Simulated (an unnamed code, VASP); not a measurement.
**Ca8HF16 in two plane-wave programs**

Aim: how closely do two programs agree when they are given the same cell, functional and k mesh? Of the first pair: The structure shown is the start of the unnamed-code relaxation below; VASP solves that cell, so the two are compared at the walk's first step.

Method: plane waves, with VASP 6.6.1 beside it; HSE06, in the unnamed code.

**1. Starting point**

The cell holds 25 atoms: 1 H, 16 F and 8 Ca. Cell: a = 7.724 Å, b = 7.724 Å, c = 7.724 Å, α = 60.0°, β = 60.0°, γ = 60.0°. It derives from CaF2 (Fluorite). Nearest the centre at fractional (0.250, 0.500, 0.500): H1 at 0.00 Å, F2 at 1.13 Å, F3 at 1.13 Å, Ca21 at 2.18 Å, Ca25 at 2.18 Å, F9 at 3.03 Å, F8 at 3.03 Å, F5 at 3.03 Å. The cell carries charge +1.

**2. The unnamed code: relaxation, HSE06**

The unnamed code runs on its PAW soft_1 files.

The two programs are compared at the cell with which this relaxation starts, whose forces are those of its first step.

Input file input.yaml:

```yaml
crystal:
  lattice:
    - [0.0, 5.462, 5.462]
    - [5.462, 0.0, 5.462]
    - [5.462, 5.462, 0.0]
  atoms:
    - { symbol: H, position: [0.25, 0.5, 0.5] }
    - { symbol: F, position: [0.3537636477, 0.3962363523, 0.3962363523] }
    - { symbol: F, position: [0.1462363523, 0.6037636477, 0.6037636477] }
    - { symbol: Ca, position: [-0.001207756, 0.0, 0.0] }
    - { symbol: Ca, position: [0.0027005431, 0.0008096332, 0.4937892805] }
    - { symbol: Ca, position: [0.0027005431, 0.4937892805, 0.0008096332] }
    - { symbol: Ca, position: [-0.0319421922, 0.5, 0.5] }
    - { symbol: Ca, position: [0.501207756, 0.0, 0.0] }
    - { symbol: Ca, position: [0.4972994569, -0.0008096332, 0.5062107195] }
    - { symbol: Ca, position: [0.4972994569, 0.5062107195, -0.0008096332] }
    - { symbol: Ca, position: [0.5319421922, 0.5, 0.5] }
    - { symbol: F, position: [0.3762282621, 0.3806967589, 0.8684922389] }
    - { symbol: F, position: [0.3762282621, 0.8684922389, 0.3806967589] }
    - { symbol: F, position: [0.3734889708, 0.8765110292, 0.8765110292] }
    - { symbol: F, position: [0.8810169903, 0.3689830097, 0.3689830097] }
    - { symbol: F, position: [0.8745827401, 0.3806967589, 0.8684922389] }
    - { symbol: F, position: [0.8745827401, 0.8684922389, 0.3806967589] }
    - { symbol: F, position: [0.8840491476, 0.8659508524, 0.8659508524] }
    - { symbol: F, position: [0.1265110292, 0.1234889708, 0.1234889708] }
    - { symbol: F, position: [0.1237717379, 0.1315077611, 0.6193032411] }
    - { symbol: F, position: [0.1237717379, 0.6193032411, 0.1315077611] }
    - { symbol: F, position: [0.6159508524, 0.1340491476, 0.1340491476] }
    - { symbol: F, position: [0.6254172599, 0.1315077611, 0.6193032411] }
    - { symbol: F, position: [0.6254172599, 0.6193032411, 0.1315077611] }
    - { symbol: F, position: [0.6189830097, 0.6310169903, 0.6310169903] }
total_charge: 1
kpoints:
  mp_grid: { grid: [1, 1, 1] }
scf:
  lower_state_search: "off"
  occupations: { method: fermi_dirac, width: 0.01 }
hamiltonian:
  xc: hse06
  pseudopotentials: { kind: paw, paw: { folder: soft_1 } }
output:
  forces: true
relax:
  f_tol: 0.03
  max_steps: 40
```

Launch:

```bash
dft run input.yaml --threads 8 --pin off --max-ram 16384MiB --backend cpu --events-out ev --progress --plain --runs-dir out
```

Numbers of over 12 decimals in the logs are rounded to 6 here.

The program printed:

```text
exact exchange: scf.exx.singularity resolves to wigner_seitz, which cuts the screened interaction at the faces of the exchange supercell's Wigner-Seitz cell, so that each pair interacts once, at the shortest of its separations (the periodic images that this leaves out come, for a point-like exchange hole, to about 0.133 eV on a filled level). The cut falls within the interaction's reach, and what an exchange supercel [...]
Engine: dft, x86_64-unknown-linux-gnu
Pseudopotentials: kind: paw
Pseudopotential: H, paw, valence charge 1, recommended cutoff 420 eV (normal), soft_1/H.paw
Pseudopotential: F, paw, valence charge 7, recommended cutoff 420 eV (normal), soft_1/F.paw
Pseudopotential: Ca, paw, valence charge 10, recommended cutoff 420 eV (normal), soft_1/Ca.paw
Functional definition: HSE06
  parameter a = 0.25
  parameter omega = 0.11/bohr
  exchange = pbe_x - a*pbe_x_sr(omega) + a*exact_x_sr(omega)
  correlation = pbe_c
Crystal: 25 atoms, lattice volume = 325.901 Å³
Basis set: ecut = 420 eV, 6375 PW (Γ), exchange–correlation on 108×108×108 points (8 copies of the dense FFT grid, shifted against one another)
Bands: 121, of which v1, the nominal top of the filled ones, is band 96 counted from 1 (95 counted from 0)
Symmetry: 8 space group operations
Space group: Immm (ITA 71), of the structure as read, at distance tolerance 6.9e-5 Å
k-points: 1
Non-local potential: H, projectors of the file, l = 0: 2, l = 1: 1
Non-local potential: F, projectors of the file, l = 0: 2, l = 1: 2, l = 2: 1
Non-local potential: Ca, projectors of the file, l = 0: 3, l = 1: 2, l = 2: 2
PAW form: soft (Blöchl's): semilocal exchange-correlation on the pseudo side does not see the compensation charge
PAW frozen core: F, regenerated for the run's functional, and the local potential with it (the file was generated under x = pbe(κ = 0.804, μ = 0.219515), c = pbe(β = 0.066725))
PAW frozen core: Ca, regenerated for the run's functional, and the local potential with it (the file was generated under x = pbe(κ = 0.804, μ = 0.219515), c = pbe(β = 0.066725))
PAW one-centre angular grid: H, 110 points (default); XC on 64 Gauss nodes
PAW one-centre angular grid: F, 110 points (default); XC on 64 Gauss nodes
PAW one-centre angular grid: Ca, 110 points (default); XC on 64 Gauss nodes
Initial density: superposition of atomic densities (chi_scale 0.1, normalization cell, long waves kept (reshape's long-wave potential 0.09 eV rms))
Initial wavefunctions: pseudopotential atomic-orbital guess
Functional: x = pbe(κ = 0.804, μ = 0.219515), c = pbe(β = 0.066725), warm-up for x = pbe(κ = 0.804, μ = 0.219515) + 0.25 (exact − pbe) at short range (hse, ω = 0.207870 Å⁻¹), c = pbe(β = 0.066725); HSE06 as pw.x's `hse` composes it (authors' and Libxc's form: `xc: wpbeh`)
SCF iter   1: F=—  HF=-27563.291235 eV  |F-HF|=—  |Δ(HF+E_count)|=         —  Δρ=1.43e-1  dr2=7.07e1  ethr=1.00e-1  ⟨swp⟩=7.0  Hψ=437  notcnv=0
preconditioner: auto → none  [insulator: Δε(μ)=4.037 eV  Ē_g=16.095 eV  σ=0.010 eV  W_gap=1.00  n_scr=64 (ndim 8)  ℏωp=27.3 eV  f_vac=0.000  D(μ)=0.00/eV (n_scr^D=0)]
iter 2 solved again at ethr=2.29e-3 eV; its pass at ethr=3.68e-2 eV (dr2=4.39e0 eV) is discarded
SCF iter   2: F=—  HF=-27540.539475 eV  |F-HF|=—  |Δ(HF+E_count)|=    2.28e1  Δρ=4.50e-2  dr2=4.42e0  ethr=2.29e-3  ⟨swp⟩=7.0  Hψ=677  notcnv=0
SCF iter   3: F=—  HF=-27539.667975 eV  |F-HF|=—  |Δ(HF+E_count)|=   8.71e-1  Δρ=1.57e-2  dr2=4.71e-1  ethr=2.29e-3  ⟨swp⟩=6.0  Hψ=330  notcnv=0
SCF iter   4: F=—  HF=-27539.728842 eV  |F-HF|=—  |Δ(HF+E_count)|=   6.09e-2  Δρ=6.80e-3  dr2=1.07e-1  ethr=2.45e-4  ⟨swp⟩=6.0  Hψ=337  notcnv=0
SCF iter   5: F=—  HF=-27539.745911 eV  |F-HF|=—  |Δ(HF+E_count)|=   1.71e-2  Δρ=2.48e-3  dr2=1.17e-2  ethr=5.55e-5  ⟨swp⟩=6.0  Hψ=330  notcnv=0
SCF iter   6: F=—  HF=-27539.748811 eV  |F-HF|=—  |Δ(HF+E_count)|=   2.90e-3  Δρ=3.86e-4  dr2=3.50e-4  ethr=6.09e-6  ⟨swp⟩=7.0  Hψ=361  notcnv=0
[...]
SCF iter   1: F=—  HF=-27544.253046 eV  |F-HF|=—  |Δ(HF+E_count)|=         —  Δρ=1.59e-5  dr2=2.08e-7  ethr=9.63e-10  ⟨swp⟩=12.0  Hψ=339  notcnv=0
SCF iter   2: F=-27544.253046 eV  HF=-27544.253046 eV  |F-HF|=2.09e-9  |Δ(HF+E_count)|=   4.16e-8  Δρ=6.24e-6  dr2=2.46e-8  ethr=1.08e-10  ⟨swp⟩=4.0  Hψ=226  notcnv=0
SCF 8 converged in 2 iterations: F = -27544.253046 eV  dr2 = 2.46e-8
  Residual-converged pass: ⟨swp⟩=3.0  Hψ=289  notcnv=0  max |occ|·‖R‖ = 1.6e-6 eV (tolerance 1.9e-6 eV)  dr2=2.32e-8  dr2_onsite=3.16e-9  max |Δocc| = 0.0e0
hybrid outer 3: dexx = +3.099e-9 eV, tail = 5.55e-8 eV, Δε = 7.78e-5 eV (about 6.92e-5 eV left of the loop's levels), ΔF = 3.10e-3 eV/Å (tail 1.54e-3)
relax step   3: F+E_penalty+E_count = -27544.25304601 eV  Δ(F+E_penalty+E_count) = -9.980e-4 eV  max|allowed force component| = 2.053e-2 eV/Å  Δτ_max = 0.0059 Å  (10 SCF iters, dr2 threshold 1.97e-6 eV, accepted)
Exchange kernel: α = 0.2500, screened, ω = 0.2079 Å⁻¹, Wigner–Seitz truncation, v(0) = 691.3869 eV·Å³, q-mesh 1×1×1, nearest image of the exchange supercell L = 7.72 Å, pair-density grid 32×32×32, without the augmentation charges, whose exchange is taken in its separable form (sized by the pseudopotential files, 45×45×45 at the most)
Frozen-core exchange: fock
iter 1 solved again at ethr=1.20e-11 eV; its pass at ethr=1.00e-1 eV (dr2=2.31e-8 eV) is discarded
[...]
Residual-converged pass: ⟨swp⟩=2.0  Hψ=216  notcnv=0  max |occ|·‖R‖ = 3.0e-6 eV (tolerance 6.7e-6 eV)  dr2=6.77e-9  dr2_onsite=7.93e-10  max |Δocc| = 0.0e0
hybrid outer 1: dexx = +1.503e-10 eV, tail = 1.04e-8 eV
Exchange kernel: α = 0.2500, screened, ω = 0.2079 Å⁻¹, Wigner–Seitz truncation, v(0) = 691.3869 eV·Å³, q-mesh 1×1×1, nearest image of the exchange supercell L = 7.72 Å, pair-density grid 32×32×32, without the augmentation charges, whose exchange is taken in its separable form (sized by the pseudopotential files, 45×45×45 at the most)
Frozen-core exchange: fock
SCF iter   1: F=—  HF=-27544.253046 eV  |F-HF|=—  |Δ(HF+E_count)|=         —  Δρ=2.93e-6  dr2=4.31e-9  ethr=2.71e-11  ⟨swp⟩=11.0  Hψ=337  notcnv=0
SCF iter   2: F=-27544.253046 eV  HF=-27544.253046 eV  |F-HF|=3.67e-10  |Δ(HF+E_count)|=  7.57e-10  Δρ=1.38e-6  dr2=9.18e-10  ethr=2.25e-12  ⟨swp⟩=3.0  Hψ=225  notcnv=0
SCF 10 converged in 2 iterations: F = -27544.253046 eV  dr2 = 9.18e-10
  Residual-converged pass: ⟨swp⟩=3.0  Hψ=218  notcnv=0  max |occ|·‖R‖ = 1.2e-6 eV (tolerance 1.3e-6 eV)  dr2=9.18e-10  dr2_onsite=1.79e-10  max |Δocc| = 0.0e0
hybrid outer 2: dexx = +3.320e-11 eV, tail = 2.19e-9 eV, Δε = 2.62e-5 eV (about 7.80e-5 eV left of the loop's levels), ΔF = 3.71e-5 eV/Å (tail 1.40e-4)
relax step   4: F+E_penalty+E_count = -27544.25304601 eV  Δ(F+E_penalty+E_count) = -4.569e-9 eV  max|allowed force component| = 2.071e-2 eV/Å  Δτ_max = 0.0000 Å  (4 SCF iters, accepted)
hybrid SCF converged: 2 outer / 4 inner (+0 warm-up), last move |dexx| = 3.32e-11 eV, tail = 2.19e-9 eV
Stability not checked: this state was not tested for a lower state beside it, because the functional holds exact exchange (a hybrid, or Hartree-Fock), whose exchange loop this test does not read (fock_operator; see scf.lower_state_search)
Free energy (F): -27544.253046 eV
Frozen-core exchange: fock
Harris-Foulkes:  -27544.253046 eV  (|F-HF|=3.67e-10)
Internal energy: -27544.253046 eV  (E = F + TS)
E sigma→0 (E₀):  -27544.253046 eV
Fermi energy:    6.498152 eV
--- Per-component energies (eV) ---
  E_band       = -1924.778401
  E_kinetic    = 5249.635121
  E_local      = -14499.388094  (includes V_loc(G=0)·N_el)
  E_nonlocal   = 2088.984136
  E_hartree    = 5155.006267
  E_xc         = -1819.161294
  E_vxc        = -2281.069095  (∫ρ·V_xc dr)
  E_exx        = -659.903687  (= α·E_x^exact, valence–valence)
  E_paw        = -10010.388993  (= ΣΔE_a)
  E_vpaw       = -1473.156126  (= ΣTr[D̂ρ^β])
  E_aug_tail   = 0.010424  (compensation charges beyond the density's cutoff)
  E_ewald      = -13047.345959
  E_core_change = -1.700967  (= ΣΔE_core)
  E_smearing   = -0.000000  (= −TS)
  E_closure    = -0.000000  (closes the sum)
  E_deformation_potential = 15.172071  (in the stress; not in F)
  Σ components = -27544.253046   (vs F -27544.253046, Δ=-3.64e-12)
--- Forces (eV/Å), atoms counted from 1 ---
  atom   1  H      0.00000000     0.00000000     0.00000000
  atom   2  F     -0.02071088     0.00000000    -0.00000000
  atom   3  F      0.02071088     0.00000000     0.00000000
  atom   4  Ca     0.00000000    -0.00008510    -0.00008510
  atom   5  Ca     0.00661038    -0.00204445     0.00204445
  atom   6  Ca     0.00661038     0.00204445    -0.00204445
  atom   7  Ca     0.00000000    -0.00391584    -0.00391584
  atom   8  Ca     0.00000000     0.00008510     0.00008510
  atom   9  Ca    -0.00661038     0.00204445    -0.00204445
  atom  10  Ca    -0.00661038    -0.00204445     0.00204445
  atom  11  Ca     0.00000000     0.00391584     0.00391584
  atom  12  F     -0.00151482     0.00054584    -0.00430143
  atom  13  F     -0.00151482    -0.00430143     0.00054584
  atom  14  F     -0.00063474     0.00000000     0.00000000
  atom  15  F     -0.00717749     0.00000000    -0.00000000
  atom  16  F     -0.00151482     0.00430143    -0.00054584
  atom  17  F     -0.00151482    -0.00054584     0.00430143
  atom  18  F     -0.00016003     0.00000000     0.00000000
  atom  19  F      0.00063474     0.00000000     0.00000000
  atom  20  F      0.00151482     0.00430143    -0.00054584
  atom  21  F      0.00151482    -0.00054584     0.00430143
  atom  22  F      0.00016003     0.00000000     0.00000000
  atom  23  F      0.00151482     0.00054584    -0.00430143
  atom  24  F      0.00151482    -0.00430143     0.00054584
  atom  25  F      0.00717749     0.00000000    -0.00000000
  max |Σ_I F_I| component: 2.58e-26 eV/Å
--- Band table (eV) ---
  k-point 0: bands = [... 92 lower, 1.6616, 1.7709, 1.8013, 1.9061, 11.0902, 12.1955, 12.2697, 12.3560, ... 10 higher]
  guard bands above this table: 11 of the run's 121 bands. The solve was not asked for them (output.publish_guard_bands: true or output.eigenvalues: true publishes all)
--- Relaxed structure (4 steps of the walk, 4 accepted, 0 SCFs on fresh bases) ---
  F+E_penalty+E_count = -27544.25304601 eV   max|allowed force component| = 2.071e-2 eV/Å
  atoms:
    - { symbol: H, position: [0.25, 0.5, 0.5] }
    - { symbol: F, position: [0.352317, 0.397683, 0.397683] }
    - { symbol: F, position: [0.147683, 0.602317, 0.602317] }
    - { symbol: Ca, position: [-0.000852911, 0.0, 0.0] }
    - { symbol: Ca, position: [0.00257912, 0.00110129, 0.493740] }
    - { symbol: Ca, position: [0.00257912, 0.493740, 0.00110129] }
    - { symbol: Ca, position: [-0.031921, 0.5, 0.5] }
    - { symbol: Ca, position: [0.500853, 0.0, 0.0] }
    - { symbol: Ca, position: [0.497421, -0.00110129, 0.506260] }
    - { symbol: Ca, position: [0.497421, 0.506260, -0.00110129] }
    - { symbol: Ca, position: [0.531921, 0.5, 0.500000] }
    - { symbol: F, position: [0.376010, 0.380999, 0.868179] }
    - { symbol: F, position: [0.376010, 0.868179, 0.380999] }
    - { symbol: F, position: [0.373704, 0.876296, 0.876296] }
    - { symbol: F, position: [0.880567, 0.369433, 0.369433] }
    - { symbol: F, position: [0.874812, 0.380999, 0.868179] }
    - { symbol: F, position: [0.874812, 0.868179, 0.380999] }
    - { symbol: F, position: [0.884050, 0.865950, 0.865950] }
    - { symbol: F, position: [0.126296, 0.123704, 0.123704] }
    - { symbol: F, position: [0.123990, 0.131821, 0.619001] }
    - { symbol: F, position: [0.123990, 0.619001, 0.131821] }
    - { symbol: F, position: [0.615950, 0.134050, 0.134050] }
    - { symbol: F, position: [0.625188, 0.131821, 0.619001] }
    - { symbol: F, position: [0.625188, 0.619001, 0.131821] }
    - { symbol: F, position: [0.619433, 0.630567, 0.630567] }
```

Run time: 7.9 s. Hardware: 8 threads of AMD EPYC 9B45 (Zen 5), shared host; peak memory 0.77 GiB.

[end of part 1 of 2]

[Lines on the potential files, build, host, timing and source positions are cut from VASP's logs without a mark.]

[Logs are printed without paths, hosts, clocks, repeated set-up lines and the standing remarks that a program may print on its own settings, such as how far it seeks lower states.]

[Hosts, paths, dates, database ids (printed as entryN), source tags and the programs' standing remarks are cut or masked in the printed files.]

[VASP runs that did not converge can be left out without a line of their own.]
